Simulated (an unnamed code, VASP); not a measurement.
## C (amorphous carbon) in two plane-wave programs

Wanted: the spread between two codes on one cell, functional and k mesh. Of the first pair: The structure shown is the start of the unnamed-code relaxation below; VASP solves that cell, so the two are compared at the walk's first step.

Method: plane waves, with VASP 6.6.1 beside it; RPBE, in the unnamed code.

### 1. Set-up

The cell holds 111 atoms: 111 C. Its edges and angles: a = 8.867 Å, b = 8.867 Å, c = 8.867 Å, α = 90.0°, β = 90.0°, γ = 90.0°. As first built, before any earlier steps moved the atoms or strained the cell (in the runner's words): 111 atoms (111 C) placed at random at 3.18 g/cm^3, melted at 6000 K for 10 ps at fixed volume with the Tersoff potential (Tersoff, Phys. Rev. B 39, 5566 (1989)). Quenched from 6000 K to 300 K at 100 K/ps and fixed volume, annealed at 1500 K for 20 ps, held 5 ps.

### 2. The unnamed code: relaxation, RPBE

The unnamed code runs on its default PAW (the set named soft_2) files.

The two programs are compared at the cell with which this relaxation starts, whose forces are those of its first step.

input.yaml reads:

```yaml
crystal:
  lattice:
    - [8.8666, 0.0, 0.0]
    - [0.0, 8.8666, 0.0]
    - [0.0, 0.0, 8.8666]
  atoms:
    - { symbol: C, position: [0.79867, 0.41882, 0.37374] }
    - { symbol: C, position: [0.91418, 0.67519, 0.32489] }
    - { symbol: C, position: [0.55074, 0.94754, 0.31681] }
    - { symbol: C, position: [0.73376, 0.12877, 0.19143] }
    - { symbol: C, position: [0.16505, 0.44595, 0.26024] }
    - { symbol: C, position: [0.06515, 0.15392, 0.61285] }
    - { symbol: C, position: [0.93592, 0.94589, 0.71922] }
    - { symbol: C, position: [0.23338, 0.60328, 0.01674] }
    - { symbol: C, position: [0.14167, 0.06973, 0.86682] }
    - { symbol: C, position: [0.74262, 0.4412, 0.8978] }
    - { symbol: C, position: [0.60899, 0.10036, 0.3071] }
    - { symbol: C, position: [0.48304, 0.45281, 0.42125] }
    - { symbol: C, position: [0.63637, 0.35904, 0.41483] }
    - { symbol: C, position: [0.81558, 0.94418, 0.97353] }
    - { symbol: C, position: [0.43824, 0.39882, 0.93232] }
    - { symbol: C, position: [0.05042, 0.062, 0.00783] }
    - { symbol: C, position: [0.94591, 0.36746, 0.46241] }
    - { symbol: C, position: [0.91506, 0.21921, 0.54487] }
    - { symbol: C, position: [0.51274, 0.29769, 0.82495] }
    - { symbol: C, position: [0.51786, 0.48013, 0.15296] }
    - { symbol: C, position: [0.18012, 0.76916, 0.53663] }
    - { symbol: C, position: [0.7547, 0.98174, 0.51395] }
    - { symbol: C, position: [0.44387, 0.097, 0.04787] }
    - { symbol: C, position: [0.16349, 0.55999, 0.85779] }
    - { symbol: C, position: [0.77216, 0.42331, 0.72581] }
    - { symbol: C, position: [0.80073, 0.78432, 0.91982] }
    - { symbol: C, position: [0.13398, 0.06104, 0.31632] }
    - { symbol: C, position: [0.65496, 0.04243, 0.64569] }
    - { symbol: C, position: [0.83873, 0.11031, 0.44379] }
    - { symbol: C, position: [0.34074, 0.83589, 0.50974] }
[... 75 atom lines left out ...]
    - { symbol: C, position: [0.05964, 0.04915, 0.72579] }
    - { symbol: C, position: [0.67414, 0.51373, 0.62735] }
    - { symbol: C, position: [0.65624, 0.56554, 0.96783] }
    - { symbol: C, position: [0.55624, 0.33108, 0.16431] }
    - { symbol: C, position: [0.55308, 0.82144, 0.7768] }
    - { symbol: C, position: [0.81402, 0.39366, 0.2094] }
kpoints:
  mp_grid: { grid: [2, 2, 2] }
hamiltonian:
  xc: rpbe
scf:
  occupations: { method: gaussian, width: 0.05 }
output:
  forces: true
relax:
  f_tol: 0.05
  max_steps: 150
  cell: {}
```

Run with:

```sh
$ dft run input.yaml --threads 4 --pin off --max-ram 8192MiB --backend cpu --events-out ev --progress --plain --runs-dir out
```

Numbers of over 12 decimals in the logs are rounded to 6 here.

Output:

```text
Engine: dft, aarch64-unknown-linux-gnu
Pseudopotentials: kind: paw
Pseudopotential: C, paw, valence charge 4, recommended cutoff 420 eV (normal), C.paw
Functional definition: RPBE
  parameter kappa = 0.804
  parameter beta = 0.066725
  exchange = rpbe_x(kappa = kappa, mu = beta*pi^2/3)
  correlation = pbe_c(beta = beta)
Crystal: 111 atoms, lattice volume = 697.062 Å³
Basis set: ecut = 420 eV, 13613 PW (Γ), exchange–correlation on 120×120×120 points (8 copies of the dense FFT grid, shifted against one another)
Bands: 333, of which v1, the nominal top of the filled ones, is band 222 counted from 1 (221 counted from 0)
Symmetry: 1 space group operations
Space group: P1 (ITA 1), of the structure as read, at distance tolerance 8.9e-5 Å
k-points: 8
Non-local potential: C, projectors of the file, l = 0: 2, l = 1: 2, l = 2: 1
PAW form: soft (Blöchl's): semilocal exchange-correlation on the pseudo side does not see the compensation charge
PAW frozen core: C, regenerated for the run's functional, and the local potential with it (the file was generated under x = pbe(κ = 0.804, μ = 0.219515), c = pbe(β = 0.066725))
PAW one-centre angular grid: C, 110 points (default); XC on 64 Gauss nodes
Initial density: superposition of atomic densities (neutral atoms: chi_scale 0, normalization atom), corrected by the library's trained network
Initial wavefunctions: pseudopotential atomic-orbital guess
Functional: x = rpbe, c = pbe(β = 0.066725)
SCF iter   1: F=—  HF=-27883.429495 eV  |F-HF|=—  |Δ(HF+E_count)|=         —  Δρ=1.77e-2  dr2=3.45e0  ethr=1.77e-3  ⟨swp⟩=6.4  Hψ=10931  notcnv=0  defer=635
preconditioner: auto → Kerker (q_TF=auto, 2.531 Å⁻¹)  [metal: Δε(μ)=0.045 eV  Ē_g=15.528 eV  σ=0.050 eV  W_gap=0.45  n_scr=178 (ndim 8)  ℏωp=29.6 eV  f_vac=0.001  D(μ)=14.78/eV (n_scr^D=80)]
SCF iter   2: F=—  HF=-27883.122106 eV  |F-HF|=—  |Δ(HF+E_count)|=   3.07e-1  Δρ=9.68e-3  dr2=1.37e0  ethr=7.77e-4  ⟨swp⟩=1.0  Hψ=3064  notcnv=0  defer=698
SCF iter   3: F=—  HF=-27882.916702 eV  |F-HF|=—  |Δ(HF+E_count)|=   2.05e-1  Δρ=2.17e-3  dr2=1.03e-1  ethr=3.09e-4  ⟨swp⟩=3.0  Hψ=3327  notcnv=0  defer=711
SCF iter   4: F=—  HF=-27882.900724 eV  |F-HF|=—  |Δ(HF+E_count)|=   1.60e-2  Δρ=8.10e-4  dr2=1.27e-2  ethr=2.31e-5  ⟨swp⟩=3.0  Hψ=3313  notcnv=0  defer=794
SCF iter   5: F=—  HF=-27882.899380 eV  |F-HF|=—  |Δ(HF+E_count)|=   1.34e-3  Δρ=2.87e-4  dr2=1.86e-3  ethr=2.86e-6  ⟨swp⟩=3.0  Hψ=3484  notcnv=0  defer=794
SCF iter   6: F=—  HF=-27882.899259 eV  |F-HF|=—  |Δ(HF+E_count)|=   1.21e-4  Δρ=8.93e-5  dr2=2.16e-4  ethr=4.19e-7  ⟨swp⟩=3.0  Hψ=3345  notcnv=0  defer=794
SCF iter   7: F=—  HF=-27882.899253 eV  |F-HF|=—  |Δ(HF+E_count)|=   6.45e-6  Δρ=2.46e-5  dr2=1.78e-5  ethr=4.86e-8  ⟨swp⟩=2.9  Hψ=3843  notcnv=0  defer=794
SCF iter   8: F=—  HF=-27882.898927 eV  |F-HF|=—  |Δ(HF+E_count)|=   3.26e-4  Δρ=8.14e-6  dr2=1.64e-6  ethr=4.00e-9  ⟨swp⟩=2.9  Hψ=4427  notcnv=0  defer=813
SCF iter   9: F=—  HF=-27882.898927 eV  |F-HF|=—  |Δ(HF+E_count)|=   1.88e-7  Δρ=2.54e-6  dr2=1.30e-7  ethr=3.69e-10  ⟨swp⟩=2.4  Hψ=3521  notcnv=0  defer=813
SCF iter  10: F=-27882.898927 eV  HF=-27882.898927 eV  |F-HF|=2.31e-9  |Δ(HF+E_count)|=   2.80e-8  Δρ=8.05e-7  dr2=1.11e-8  ethr=2.25e-11  ⟨swp⟩=3.4  Hψ=6372  notcnv=0
SCF 1 converged in 10 iterations: F = -27882.898927 eV  dr2 = 1.11e-8
  greatest PAW one-centre occupation: 0.698 electrons in one spin orbital (limit 2), on the C atom at site 59 (counted from 0), in its partial waves of l = 0
relax step   1: F+E_penalty+E_count = -27882.89892716 eV  Δ(F+E_penalty+E_count) = +0.000e0 eV  max|allowed force component| = 4.080e0 eV/Å  Δτ_max = 0.0000 Å  P = +23.925 GPa  Ω = 697.062 Å³  (10 SCF iters, dr2 threshold 1.00e-7 eV, accepted)
Crystal: 111 atoms, lattice volume = 727.654 Å³
Basis set: ecut = 420 eV, 14189 PW (Γ), exchange–correlation on 120×120×120 points (8 copies of the dense FFT grid, shifted against one another)
Initial density: handed on by an earlier stage of this run
Initial wavefunctions: those handed on with the density
iter 1 solved again at ethr=9.19e-4 eV; its pass at ethr=3.10e-3 eV (dr2=4.08e0 eV) is discarded
SCF iter   1: F=—  HF=-27896.177205 eV  |F-HF|=—  |Δ(HF+E_count)|=         —  Δρ=2.59e-2  dr2=4.07e0  ethr=9.19e-4  ⟨swp⟩=9.2  Hψ=14194  notcnv=0  defer=10
preconditioner: auto → Kerker (q_TF=auto, 2.513 Å⁻¹)  [metal: Δε(μ)=0.021 eV  Ē_g=15.189 eV  σ=0.050 eV  W_gap=0.23  n_scr=190 (ndim 8)  ℏωp=29.0 eV  f_vac=0.002  D(μ)=15.69/eV (n_scr^D=86)]
SCF iter   2: F=—  HF=-27895.575326 eV  |F-HF|=—  |Δ(HF+E_count)|=   6.02e-1  Δρ=1.41e-2  dr2=1.32e0  ethr=9.16e-4  ⟨swp⟩=1.0  Hψ=3064  notcnv=0  defer=72
SCF iter   3: F=—  HF=-27895.288243 eV  |F-HF|=—  |Δ(HF+E_count)|=   2.87e-1  Δρ=1.87e-3  dr2=3.26e-2  ethr=2.98e-4  ⟨swp⟩=2.2  Hψ=3241  notcnv=0  defer=813
[...]
- { symbol: C, position: [0.136825, 0.488540, 0.233439] }
    - { symbol: C, position: [0.061826, 0.162677, 0.617771] }
    - { symbol: C, position: [0.942638, 0.949226, 0.720315] }
    - { symbol: C, position: [0.224472, 0.612083, -0.011318] }
    - { symbol: C, position: [0.137132, 0.087969, 0.875837] }
    - { symbol: C, position: [0.763351, 0.425198, 0.922895] }
    - { symbol: C, position: [0.576248, 0.124748, 0.306897] }
    - { symbol: C, position: [0.516056, 0.425599, 0.379288] }
    - { symbol: C, position: [0.647604, 0.360759, 0.409235] }
    - { symbol: C, position: [0.812123, 0.935550, 0.983764] }
    - { symbol: C, position: [0.454951, 0.385538, 0.947726] }
    - { symbol: C, position: [0.033881, 0.092914, 0.014348] }
    - { symbol: C, position: [0.940890, 0.365532, 0.467568] }
    - { symbol: C, position: [0.903617, 0.220139, 0.555659] }
    - { symbol: C, position: [0.518004, 0.284879, 0.833685] }
    - { symbol: C, position: [0.548411, 0.490934, 0.128947] }
    - { symbol: C, position: [0.170360, 0.752137, 0.525391] }
    - { symbol: C, position: [0.747180, 0.986378, 0.522291] }
    - { symbol: C, position: [0.411330, 0.072024, 0.051182] }
    - { symbol: C, position: [0.161674, 0.593156, 0.816633] }
    - { symbol: C, position: [0.782517, 0.415005, 0.748497] }
    - { symbol: C, position: [0.799857, 0.770230, 0.941233] }
    - { symbol: C, position: [0.140853, 0.070040, 0.335583] }
    - { symbol: C, position: [0.618273, 0.052963, 0.645316] }
[...]
- { symbol: C, position: [0.122767, 0.721552, 0.096075] }
    - { symbol: C, position: [0.306569, 0.073271, 0.371745] }
    - { symbol: C, position: [0.054482, 0.067891, 0.732826] }
    - { symbol: C, position: [0.671760, 0.512000, 0.662694] }
    - { symbol: C, position: [0.659997, 0.545358, 1.006576] }
    - { symbol: C, position: [0.533847, 0.333652, 0.078278] }
    - { symbol: C, position: [0.551881, 0.824127, 0.771543] }
    - { symbol: C, position: [0.822341, 0.404981, 0.207428] }
```

It took 38 min on 4 threads of Arm Neoverse V1, shared host; peak memory 5.2 GiB.

Reading the cycles: dr2 is the Hartree energy of the density residual (eV), the measure of convergence; HF is the Harris–Foulkes estimate of the energy, which meets the free energy F at convergence.

### 3. VASP: single point, RPBE, start cell, pair 1

The same cell, functional, mesh and smearing now go to VASP, with its own data sets.

Lines of VASP's logs that name or quote its potential files are left out.

INCAR reads:

```
SYSTEM = C
PREC = Accurate
ENCUT = 520
EDIFF = 1E-06
NELM = 120
ISMEAR = 0
SIGMA = 0.05
LREAL = Auto
ALGO = Normal
GGA = RP
NBANDS = 304
LORBIT = 11
LWAVE = .FALSE.
LCHARG = .FALSE.
ISIF = 2
LASPH = .TRUE.
GGA_COMPAT = .FALSE.
EFERMI = MIDGAP
KPAR = 8
```

POSCAR reads:

```
C
1.0
    8.8666000000      0.0000000000      0.0000000000
    0.0000000000      8.8666000000      0.0000000000
    0.0000000000      0.0000000000      8.8666000000
C
111
Direct
    0.7986714186      0.4188189385      0.3737396522
    0.9141835653      0.6751855277      0.3248934203
    0.5507409830      0.9475447184      0.3168068933
    0.7337649155      0.1287754043      0.1914262513
    0.1650463537      0.4459544809      0.2602350394
    0.0651546252      0.1539146911      0.6128504726
    0.9359168114      0.9458868112      0.7192159340
    0.2333814540      0.6032752126      0.0167369679
    0.1416664787      0.0697336070      0.8668147881
    0.7426183656      0.4411950466      0.8977962240
    0.6089933007      0.1003654163      0.3070962940
    0.4830374664      0.4528116753      0.4212550470
    0.6363656870      0.3590440530      0.4148264273
    0.8155775607      0.9441837909      0.9735298762
    0.4382401371      0.3988225475      0.9323190400
    0.0504251912      0.0619967067      0.0078271265
    0.9459093677      0.3674576501      0.4624094918
    0.9150632712      0.2192046557      0.5448649990
    0.5127444567      0.2976902082      0.8249498117
    0.5178647960      0.4801276701      0.1529560373
    0.1801254145      0.7691561591      0.5366318544
    0.7546974037      0.9817404642      0.5139512327
    0.4438679990      0.0970044888      0.0478650215
    0.1634899511      0.5599891729      0.8577921639
    0.7721561816      0.4233076940      0.7258137279
    0.8007353439      0.7843254461      0.9198227054
    0.1339746915      0.0610380529      0.3163219272
    0.6549635712      0.0424288904      0.6456928248
    0.8387318702      0.1103128595      0.4437890510
    0.3407394041      0.8358897435      0.5097444342
[... 75 atom lines left out ...]
    0.0596395462      0.0491507455      0.7257911714
    0.6741366476      0.5137256671      0.6273543410
    0.6562380168      0.5655380868      0.9678343446
    0.5562447838      0.3310851961      0.1643132655
    0.5530755870      0.8214422665      0.7768028331
    0.8140211581      0.3936570952      0.2094038301
```

KPOINTS reads:

```
Automatic mesh
0
Gamma
2 2 2
0 0 0
```

Potentials, in the order of the species: C (PBE family, release 64).

Run with:

```sh
$ mpirun -np 16 vasp_std
```

Output:

```text
[banner, memory and clock lines left out]
running   16 mpi-ranks, on    1 nodes
[...]
|                                                                             |
|           W    W    AA    RRRRR   N    N  II  N    N   GGGG   !!!           |
|           W    W   A  A   R    R  NN   N  II  NN   N  G    G  !!!           |
|           W    W  A    A  R    R  N N  N  II  N N  N  G       !!!           |
|           W WW W  AAAAAA  RRRRR   N  N N  II  N  N N  G  GGG   !            |
|           WW  WW  A    A  R   R   N   NN  II  N   NN  G    G                |
|           W    W  A    A  R    R  N    N  II  N    N   GGGG   !!!           |
|                                                                             |
|     For optimal performance we recommend to set                             |
|       NCORE = 2 up to number-of-cores-per-socket                            |
|     NCORE specifies how many cores store one orbital (NPAR=cpu/NCORE).      |
|     This setting can greatly improve the performance of VASP for DFT.       |
[...]
|                                                                             |
|     You enforced a specific xc type in the INCAR file but a different       |
|     [... a line on the potential file left out ...]
|     I HOPE YOU KNOW WHAT YOU ARE DOING!                                     |
|                                                                             |

 LDA part: xc-table for (Slater+PW92), standard interpolation
 POSCAR, INCAR and KPOINTS ok, starting setup
[...]
entering main loop
       N       E                     dE             d eps       ncg     rms          rms(c)
DAV:   1     0.157268556338E+04    0.15727E+04   -0.23430E+05  4864   0.142E+03
DAV:   2    -0.754056576052E+03   -0.23267E+04   -0.21924E+04  5800   0.290E+02
DAV:   3    -0.898214149522E+03   -0.14416E+03   -0.13990E+03  5896   0.660E+01
DAV:   4    -0.901725444017E+03   -0.35113E+01   -0.34833E+01  5992   0.101E+01
[...]
DAV:  19    -0.861787717081E+03   -0.38887E-05   -0.14803E-05  5712   0.729E-03    0.593E-03
DAV:  20    -0.861787718196E+03   -0.11152E-05   -0.46804E-06  4656   0.420E-03    0.348E-03
DAV:  21    -0.861787718718E+03   -0.52261E-06   -0.15115E-06  3672   0.248E-03
   1 F= -.86178772E+03 E0= -.86177896E+03  d E =-.175250E-01
```

Parts of OUTCAR (step 3):

```text
  FREE ENERGIE OF THE ION-ELECTRON SYSTEM (eV)
  ---------------------------------------------------
  free  energy   TOTEN  =      -861.7877187185 eV

  energy  without entropy=     -861.7701937187  energy(sigma->0) =     -861.77895622
```

The run ends at a pressure of 24.42 GPa, with forces up to 5.2 eV/Å.

(Part 1 of 2 ends here.)

[Lines on the potential files, build, host, timing and source positions are cut from VASP's logs without a mark.]

[Logs are printed without paths, hosts, clocks, repeated set-up lines and the standing remarks that a program may print on its own settings, such as how far it seeks lower states.]

[Hosts, paths, dates, database ids (printed as entryN), source tags and the programs' standing remarks are cut or masked in the printed files.]

[VASP runs that did not converge can be left out without a line of their own.]
